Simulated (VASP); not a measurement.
Wanted: the native input for a VASP 6.6.1 run.

- Task: single point
- Functional: PBE
- Potentials or basis: VASP PAW PBE potentials, release 64 (Hf_pv, C, O)
- Cutoff: 520 eV
- k mesh: 3 × 3 × 3
- Occupations: fermi-dirac, width 0.01 eV
- Spin: no spin polarisation
- Dipole correction: no
- Further INCAR settings: LREAL = Auto; ALGO = Fast; EDIFF = 1e-07; NBANDS = 161

The structure of HfC15O32 (a cell with a defect) lies in POSCAR:

```
HfC15O32
1.0
    7.0322000000      0.0000000000      0.0000000000
    0.0000000000      7.0322000000      0.0000000000
    0.0000000000      0.0000000000      8.2086000000
Hf C O
1 15 32
Direct
    0.0000000000      0.0000000000      0.0000000000
    0.0000000000      0.0000000000      0.5000000000
    0.0000000000      0.5000000000      0.0000000000
    0.0000000000      0.5000000000      0.5000000000
    0.5000000000      0.0000000000      0.0000000000
    0.5000000000      0.0000000000      0.5000000000
    0.5000000000      0.5000000000      0.0000000000
    0.5000000000      0.5000000000      0.5000000000
    0.2500000000      0.2500000000      0.2500000000
    0.2500000000      0.2500000000      0.7500000000
    0.2500000000      0.7500000000      0.2500000000
    0.2500000000      0.7500000000      0.7500000000
    0.7500000000      0.2500000000      0.2500000000
    0.7500000000      0.2500000000      0.7500000000
    0.7500000000      0.7500000000      0.2500000000
    0.7500000000      0.7500000000      0.7500000000
    0.1150000000      0.1150000000      0.0000000000
    0.1150000000      0.1150000000      0.5000000000
    0.1150000000      0.6150000000      0.0000000000
    0.1150000000      0.6150000000      0.5000000000
    0.6150000000      0.1150000000      0.0000000000
    0.6150000000      0.1150000000      0.5000000000
    0.6150000000      0.6150000000      0.0000000000
    0.6150000000      0.6150000000      0.5000000000
    0.1350000000      0.3650000000      0.2500000000
    0.1350000000      0.3650000000      0.7500000000
    0.1350000000      0.8650000000      0.2500000000
    0.1350000000      0.8650000000      0.7500000000
    0.6350000000      0.3650000000      0.2500000000
    0.6350000000      0.3650000000      0.7500000000
    0.6350000000      0.8650000000      0.2500000000
    0.6350000000      0.8650000000      0.7500000000
    0.3850000000      0.3850000000      0.0000000000
    0.3850000000      0.3850000000      0.5000000000
    0.3850000000      0.8850000000      0.0000000000
    0.3850000000      0.8850000000      0.5000000000
    0.8850000000      0.3850000000      0.0000000000
    0.8850000000      0.3850000000      0.5000000000
    0.8850000000      0.8850000000      0.0000000000
    0.8850000000      0.8850000000      0.5000000000
    0.3650000000      0.1350000000      0.2500000000
    0.3650000000      0.1350000000      0.7500000000
    0.3650000000      0.6350000000      0.2500000000
    0.3650000000      0.6350000000      0.7500000000
    0.8650000000      0.1350000000      0.2500000000
    0.8650000000      0.1350000000      0.7500000000
    0.8650000000      0.6350000000      0.2500000000
    0.8650000000      0.6350000000      0.7500000000
```

One way to write it, as run:

INCAR

```
SYSTEM = HfC15O32
PREC     = Accurate       ! precision mode
ENCUT    = 520            ! plane-wave cutoff, eV
EDIFF    = 1E-7           ! SCF threshold, eV
ISMEAR   = -1             ! smearing method
SIGMA    = 0.01           ! smearing width, eV
LREAL    = Auto         
LASPH    = .TRUE.         ! aspherical terms in the spheres
NELM     = 100            ! most SCF steps
ALGO     = Fast           ! electronic algorithm
ISIF     = 2              ! what is computed and relaxed
LWAVE    = .FALSE.        ! write WAVECAR
LCHARG   = .FALSE.        ! write CHGCAR
GGA      = PE             ! functional
NBANDS   = 161            ! bands
```

KPOINTS

```
regular mesh
0
G
  3 3 3
  0 0 0
```

Potentials or basis: VASP PAW PBE potentials, release 64 (Hf_pv, C, O).

Launch:

```sh
$ cat potpaw_PBE.64/Hf_pv/POTCAR potpaw_PBE.64/C/POTCAR potpaw_PBE.64/O/POTCAR > POTCAR
$ mpirun -np 1 vasp_std > vasp.out
```

Results of the run:

| Item | Value |
| --- | --- |
| Pressure | 84.8 GPa |
| Largest force | 148.907 eV/Å |
| Band gap on the k mesh | none (metal or under the smearing width) |

Caveat: the pressure on the cell as given is tens of GPa; the standard files for N, O and F lose accuracy on very short bonds.

Run time: 22 min on 1 thread of Intel(R) Xeon(R) Platinum 8175M CPU @ 2.50GHz (Skylake/Cascade Lake), on a shared host, peak memory 0.64 GiB.
